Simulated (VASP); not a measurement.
# Ti5Al2C3 (P3m1) in VASP: single point with PBEsol

Aim: the single point of Ti5Al2C3 with PBEsol.

Everything below comes from runs of VASP 6.6.1. Logs are shortened: lines on timing, memory, paths and dates and some standing lists are left out, and cuts for length are marked.

### Step 1. The cell of the first run

It takes space group P3m1 (No. 156, trigonal). The conventional cell has a = 3.046 Å, b = 3.046 Å, c = 16.072 Å, α = 90.00°, β = 90.00°, γ = 120.00°. Within 3.1 Å of Ti (site symmetry 3m) lie 6 C at 2.18 Å and 12 Ti at 2.93 to 3.05 Å. Ti (site symmetry 3m) has 3 C at 2.06 Å within 2.7 Å. Ti (site symmetry 3m) has 3 C at 2.09 Å and 3 Al at 2.87 Å and 3 Ti at 2.87 Å within 2.9 Å. Ti (site symmetry 3m) has 3 C at 2.09 Å and 3 Al at 2.87 Å and 3 Ti at 2.87 Å within 2.9 Å. Within 2.7 Å of Ti (site symmetry 3m) lie 3 C at 2.06 Å. Within 3.9 Å of Al (site symmetry 3m) lie 6 Ti at 2.87 to 2.88 Å and 6 Al at 3.05 Å and 6 C at 3.79 to 3.83 Å. Al (site symmetry 3m) has 6 Ti at 2.87 to 2.88 Å and 6 Al at 3.05 Å and 4 C at 3.35 to 3.83 Å within 3.9 Å. C (site symmetry 3m) has 6 Ti at 2.06 to 2.18 Å within 2.7 Å.

### Step 2. Single point, PBEsol (the part above a cut slid along it)

Contents of INCAR:

```
  PREC = Accurate
  ENCUT = 520
  EDIFF = 1E-6
  ISMEAR = 0
  SIGMA = 0.15
  LREAL = False
  LASPH = True
  NELM = 80
  ALGO = Fast
  ISIF = 2
  LWAVE = False
  LCHARG = True
  GGA = PS
  LELF = True
  LVHAR = True
  NBANDS = 50
```

Contents of KPOINTS:

```
regular mesh
0
Gamma
  15 15 3
```

Contents of POSCAR:

```
Ti5Al2C3
1.0
   -3.0455886532      0.0000000000      0.0000000000
   -1.5227943266     -2.6375571432      0.0000000000
    0.0001522794      0.0000879186     16.0723967276
Ti Al C
5 2 3
Direct
    0.4276072400      0.4276072400      0.2172000000
    0.7609357024      0.7609357024      0.0710730648
    0.4276262615      0.4276262615      0.7878439949
    0.0942882185      0.0942882185      0.6465560051
    0.0942787776      0.0942787776      0.3633269352
    0.4276168488      0.4276168488      0.5054632411
    0.0942976312      0.0942976312      0.9289367589
    0.7609432292      0.7609432292      0.2968764613
    0.0942712508      0.0942712508      0.1375235387
   -0.2390427600     -0.2390427600      0.7172000000
```

Potentials or basis: VASP PAW PBE potentials, release 64 (Ti_sv, Al, C).

The run is started by

```
> cat potpaw_PBE.64/Ti_sv/POTCAR potpaw_PBE.64/Al/POTCAR potpaw_PBE.64/C/POTCAR > POTCAR
> mpirun -np 1 vasp_std > vasp.out
```

OUTCAR:

```text
PREC = Accurate
   ENCUT = 520
   EDIFF = 1E-6
   ISMEAR = 0
   LREAL = False
   LASPH = True
   NELM = 80
   ISIF = 2
   GGA = PS

 ion  position               nearest neighbor table
   1  0.428  0.428  0.217-   9 2.18   8 2.18   9 2.18   8 2.18   9 2.18   8 2.18
   2  0.761  0.761  0.071-   9 2.06   9 2.06   9 2.06   7 2.88   7 2.88   7 2.88
   3  0.428  0.428  0.788-  10 2.09  10 2.09  10 2.09   7 2.87   7 2.87   7 2.87   4 2.87   4 2.87
                             4 2.87
   4  0.094  0.094  0.647-  10 2.09  10 2.09  10 2.09   6 2.87   6 2.87   6 2.87   3 2.87   3 2.87
                             3 2.87
   5  0.094  0.094  0.363-   8 2.06   8 2.06   8 2.06   6 2.88   6 2.88   6 2.88
   6  0.428  0.428  0.505-   4 2.87   4 2.87   4 2.87   5 2.88   5 2.88   5 2.88
   7  0.094  0.094  0.929-   3 2.87   3 2.87   3 2.87   2 2.88   2 2.88   2 2.88
   8  0.761  0.761  0.297-   5 2.06   5 2.06   5 2.06   1 2.18   1 2.18   1 2.18
   9  0.094  0.094  0.138-   2 2.06   2 2.06   2 2.06   1 2.18   1 2.18   1 2.18
  10  0.761  0.761  0.717-   4 2.09   3 2.09   4 2.09   3 2.09   4 2.09   3 2.09

  LATTYP: Found a hexagonal cell.
 ALAT       =     3.0455886532
 C/A-ratio  =     5.2772710167

  Lattice vectors:

 A1 = (  -1.5227943266,   2.6375571432,   0.0000000000)
 A2 = (  -1.5227943266,  -2.6375571432,   0.0000000000)
 A3 = (   0.0001522794,   0.0000879186,  16.0723967276)

Analysis of symmetry for initial positions (statically):
=====================================================================
 Subroutine PRICEL returns:
 Original cell was already a primitive cell.

 Routine SETGRP: Setting up the symmetry group for a
 hexagonal supercell.

 Subroutine GETGRP returns: Found  2 space group operations
 (whereof  2 operations were pure point group operations)
 out of a pool of 24 trial point group operations.

The static configuration has the point symmetry C_1h.

Analysis of symmetry for dynamics (positions and initial velocities):
=====================================================================
 Subroutine PRICEL returns:
 Original cell was already a primitive cell.

 Routine SETGRP: Setting up the symmetry group for a
 hexagonal supercell.

 Subroutine GETGRP returns: Found  2 space group operations
 (whereof  2 operations were pure point group operations)
 out of a pool of 24 trial point group operations.

The dynamic configuration has the point symmetry C_1h.

 Subroutine INISYM returns: Found  2 space group operations
 (whereof  2 operations are pure point group operations),
 and found     1 'primitive' translations

----------------------------------------------------------------------------------------

                                     Primitive cell

  volume of cell :     129.1082

  direct lattice vectors                    reciprocal lattice vectors
    -3.045588653  0.000000000  0.000000000    -0.328343750  0.189569353  0.000002074
    -1.522794327 -2.637557143  0.000000000     0.000000000 -0.379138705  0.000002074
     0.000152279  0.000087919 16.072396728     0.000000000  0.000000000  0.062218474

  length of vectors
     3.045588653  3.045588653 16.072396729     0.379138705  0.379138705  0.062218474

  position of ions in fractional coordinates (direct lattice)
     0.427607240  0.427607240  0.217200000
     0.760935702  0.760935702  0.071073065
     0.427626262  0.427626262  0.787843995
     0.094288218  0.094288218  0.646556005
     0.094278778  0.094278778  0.363326935
     0.427616849  0.427616849  0.505463241
     0.094297631  0.094297631  0.928936759
     0.760943229  0.760943229  0.296876461
     0.094271251  0.094271251  0.137523539
     0.760957240  0.760957240  0.717200000

  ion indices of the primitive-cell ions
   primitive index   ion index
                 1           1
                 2           2
                 3           3
                 4           4
                 5           5
                 6           6
                 7           7
                 8           8
                 9           9
                10          10

----------------------------------------------------------------------------------------

 KPOINTS: regular mesh

Automatic generation of k-mesh.
 Grid dimensions read from file:
 generate k-points for:   15   15    3

 Generating k-lattice:

  Cartesian coordinates                     Fractional coordinates (reciprocal lattice)
    -0.021889583  0.012637957  0.000000138     0.066666667  0.000000000  0.000000000
     0.000000000 -0.025275914  0.000000138     0.000000000  0.066666667  0.000000000
     0.000000000  0.000000000  0.020739491     0.000000000  0.000000000  0.333333333

  Length of vectors
     0.025275914  0.025275914  0.020739491

  Shift w.r.t. Gamma in fractional coordinates (k-lattice)
     0.000000000  0.000000000  0.000000000

 Subroutine IBZKPT returns following result:
 ===========================================

 Found    184 irreducible k-points:

 Following reciprocal coordinates:
            Coordinates               Weight
  0.000000  0.000000  0.000000      1.000000
  0.066667  0.000000  0.000000      4.000000
  0.066667  0.066667  0.000000      2.000000
  0.133333  0.000000  0.000000      4.000000
  0.133333  0.133333 -0.000000      2.000000
  0.200000 -0.000000  0.000000      4.000000
[... 16 lines left out ...]
 -0.066667  0.200000 -0.000000      4.000000
  0.333333  0.066667  0.000000      4.000000
 [... further k-points ...]
   k-points           NKPTS =    184   k-points in BZ     NKDIM =    184   number of bands    NBANDS=     50
   number of dos      NEDOS =    301   number of ions     NIONS =     10
   total plane-waves  NPLWV =  69120
   dimension x,y,z NGX =    24 NGY =   24 NGZ =  120
   dimension x,y,z NGXF=    48 NGYF=   48 NGZF=  240
   ions per type =               5   2   3
   NGX,Y,Z   is equivalent  to a cutoff of  13.10, 13.10, 12.41 a.u.
   NGXF,Y,Z  is equivalent  to a cutoff of  26.20, 26.20, 24.82 a.u.
 SYSTEM =  unknown system
   PREC   = accura    normal or accurate (medium, high low for compatibility)
   ISTART =      0    job   : 0-new  1-cont  2-samecut
   ICHARG =      2    charge: 1-file 2-atom 10-const
   ISPIN  =      1    spin polarized calculation?
   LNONCOLLINEAR =      F non collinear calculations
   LSORBIT =      F    spin-orbit coupling
   LASPH  =      T    aspherical Exc in radial PAW
   ENCUT  =  520.0 eV  38.22 Ry    6.18 a.u.   5.66  5.66 29.88*2*pi/ulx,y,z
   NELM   =     80;   NELMIN=  2; NELMDL= -5     # of ELM steps
   EDIFF  = 0.1E-05   stopping-criterion for ELM
   LREAL  =      F    real-space projection
   EDIFFG = 0.1E-04   stopping-criterion for IOM
   NSW    =      0    number of steps for IOM
   IBRION =     -1    ionic relax: 0-MD 1-quasi-New 2-CG
   NFREE  =      0    steps in history (QN), initial steepest desc. (CG)
   ISIF   =      2    stress and relaxation
   ISYM   =      2    0-nonsym 1-usesym 2-fastsym
   POTIM  = 0.5000    time-step for ionic-motion
   TEBEG  =    0.0;   TEEND  =   0.0 temperature during run
   PSTRESS=    0.0 pullay stress
   NELECT =      78.0000    total number of electrons
   NUPDOWN=      -1.0000    fix difference up-down
   EMIN   =  10.00;   EMAX   =-10.00  energy-range for DOS
   EFERMI =   0.00;   METHOD = LEGACY
   ISMEAR =     0;   SIGMA  =   0.15  broadening in eV -4-tet -1-fermi 0-gaus
   EFERMI_NEDOS =   21; number of points for ismear=-14 and -15
   IALGO  =     68    algorithm
   IMIX   =      4    mixing-type and parameters
     AMIX     =   0.40;   BMIX     =  1.00
     AMIX_MAG =   1.60;   BMIX_MAG =  1.00
  volume/ion in A,a.u.               =      12.91        87.13
  Fermi-wavevector in a.u.,A,eV,Ry     =   1.383954  2.615295 26.059643  1.915330
  Thomas-Fermi vector in A             =   2.508504
   LORBIT       =      0    0 simple, 1 ext, 2 COOP (PROOUT), +10 PAW based schemes
   GGA     = PS    functional components
   LHFCALC =     F    Hartree Fock is set to
   AEXX    =    0.0000 exact exchange contribution
   IVDW    =     0    specifies the selected vdW correction
   LEPSILON=     F    determine dielectric tensor
   LRPA    =     F    only Hartree local field effects (RPA)
 non-spin polarized calculation
 RMM-DIIS sequential band-by-band and
 Gauss-broadening in eV      SIGMA  =   0.15
  energy-cutoff  :      520.00
  volume of cell :      129.11
 maximum number of plane-waves:      3503
   NGX = 11   NGY = 11   NGZ = 59

 number of electron      78.0000002 magnetization

 Free energy of the ion-electron system (eV)
  ---------------------------------------------------
  ext. energy  EPLUGINS =         0.00000000
  ---------------------------------------------------
  free energy    TOTEN  =       -86.52589500 eV

  energy without entropy =      -86.48615871  energy(sigma->0) =      -86.50602686

 E-fermi :   8.4143     XC(G=0): -11.7893

 val. band max:        8.4142859628   @ k =   0.1333  -0.2667   0.3333
 cond. band min:       8.4144259472   @ k =   0.2667   0.4000   0.3333
 fundamental gap:      0.0001399844
 Fermi energy:         8.4143356523

 k-point     1 :       0.0000    0.0000    0.0000
  band No.  band energies     occupation
      1     -47.9458      2.00000
      2     -47.8808      2.00000
      3     -47.8359      2.00000
      4     -47.8317      2.00000
      5     -47.7912      2.00000
      6     -24.5951      2.00000
[... 42 lines left out ...]
     49      11.1523      0.00000
     50      12.4261      0.00000

 k-point     2 :       0.0667    0.0000    0.0000
  band No.  band energies     occupation
      1     -47.9430      2.00000
      2     -47.8777      2.00000
      3     -47.8342      2.00000
      4     -47.8294      2.00000
      5     -47.7898      2.00000
      6     -24.5902      2.00000
[... 42 lines left out ...]
     49      11.1509      0.00000
     50      11.2453      0.00000

 k-point     3 :       0.0667    0.0667    0.0000
  band No.  band energies     occupation
      1     -47.9430      2.00000
      2     -47.8777      2.00000
      3     -47.8342      2.00000
      4     -47.8294      2.00000
      5     -47.7898      2.00000
      6     -24.5902      2.00000
[... 42 lines left out ...]
     49      11.1240      0.00000
     50      11.2131      0.00000

 k-point     4 :       0.1333    0.0000    0.0000
  band No.  band energies     occupation
      1     -47.9351      2.00000
      2     -47.8687      2.00000
      3     -47.8295      2.00000
      4     -47.8229      2.00000
      5     -47.7858      2.00000
      6     -24.5766      2.00000
[... 999 lines left out ...]
 k-point    23 :      -0.0667    0.2000   -0.0000
  band No.  band energies     occupation
      1     -47.9150      2.00000
      2     -47.8454      2.00000
      3     -47.8181      2.00000
      4     -47.8068      2.00000
      5     -47.7767      2.00000
      6     -24.5454      2.00000
[... 42 lines left out ...]
     49      11.2202      0.00000
     50      11.6537      0.00000

 k-point    24 :       0.3333    0.0667    0.0000
  band No.  band energies     occupation
      1     -47.9014      2.00000
      2     -47.8289      2.00000
      3     -47.8107      2.00000
      4     -47.7960      2.00000
      5     -47.7716      2.00000
      6     -24.5299      2.00000
[... 42 lines left out ...]
     49      11.0928      0.00000
     50      11.3212      0.00000

 [... further k-points ...]
[... 5 lines left out ...]
  --------------------------------------------------------------------------------------
  -------------------------------------------------------------------------------------
  Total       -0.0375662     -0.0371384      0.8518066     -0.0003705     -0.0001653     -0.0002863
  in kB       -0.4661809     -0.4608715     10.5705558     -0.0045980     -0.0020509     -0.0035524
  external PRESSURE =       3.2145011 kB  Pullay stress =       0.0000000 kB

 VOLUME and BASIS-vectors are now :
 -----------------------------------------------------------------------------
  energy-cutoff  :      520.00
  volume of cell :      129.11
      direct lattice vectors                 reciprocal lattice vectors
    -3.045588653  0.000000000  0.000000000    -0.328343750  0.189569353  0.000002074
    -1.522794327 -2.637557143  0.000000000     0.000000000 -0.379138705  0.000002074
     0.000152279  0.000087919 16.072396728     0.000000000  0.000000000  0.062218474

 POSITION                                       TOTAL-FORCE (eV/Angst)
 -----------------------------------------------------------------------------------
     -1.95344     -1.12782      3.49092        -0.000006     -0.000004     -0.077030
     -3.47623     -2.00701      1.14231        -0.000138     -0.000080      0.102636
     -1.95344     -1.12782     12.66254        -0.000011     -0.000006     -0.121554
     -0.43065     -0.24863     10.39170        -0.000009     -0.000005     -0.096940
     -0.43065     -0.24863      5.83953         0.000014      0.000008     -0.008096
     -1.95344     -1.12782      8.12401         0.000004      0.000002      0.021504
     -0.43065     -0.24863     14.93024         0.000153      0.000088     -0.045274
     -3.47623     -2.00701      4.77152        -0.000001     -0.000001      0.032834
     -0.43065     -0.24863      2.21033        -0.000010     -0.000006      0.163641
     -3.47623     -2.00701     11.52712         0.000005      0.000003      0.028280
 -----------------------------------------------------------------------------------
    total drift:                               -0.000068     -0.000039     -0.000431

  FREE ENERGIE OF THE ION-ELECTRON SYSTEM (eV)
  ---------------------------------------------------
  free  energy   TOTEN  =       -86.5258950012 eV

  energy  without entropy=      -86.4861587096  energy(sigma->0) =      -86.50602686
```

It took 2.3 h on 1 thread of Oxide Virtual Turin-like, shared host; peak memory 0.88 GiB.

What came out:

```yaml
Free_energy: -86.5259 eV
Pressure: 0.3 GPa
Largest_force: 0.164 eV/Å
Band_gap_on_the_k_mesh: zero (bands 39 and 40 overlap by 1.24 eV)
```

Forces on the atoms (eV/Å):
```
Ti   0.000  0.000 -0.077
Ti   0.000  0.000  0.103
Ti   0.000  0.000 -0.122
Ti   0.000  0.000 -0.097
Ti   0.000  0.000 -0.008
Al   0.000  0.000  0.022
Al   0.000  0.000 -0.045
C    0.000  0.000  0.033
C    0.000  0.000  0.164
C    0.000  0.000  0.028
```

Stress tensor (GPa, compression positive):
```
-0.05  0.00  0.00
 0.00 -0.05  0.00
 0.00  0.00  1.06
```

Levels at points of the mesh, in eV from the Fermi level:
| k point | band 38 | band 39 | band 40 | band 41 | band 42 | band 43 |
| --- | --- | --- | --- | --- | --- | --- |
| (0.00, 0.00, 0.00) | 0.68 | 0.69 | 0.69 | 0.84 | 0.84 | 1.79 |

Caveat: the cell differs from its parent crystal (the part above a cut slid along it); the PAW data sets were made with another functional, which shifts forces and pressure a little.
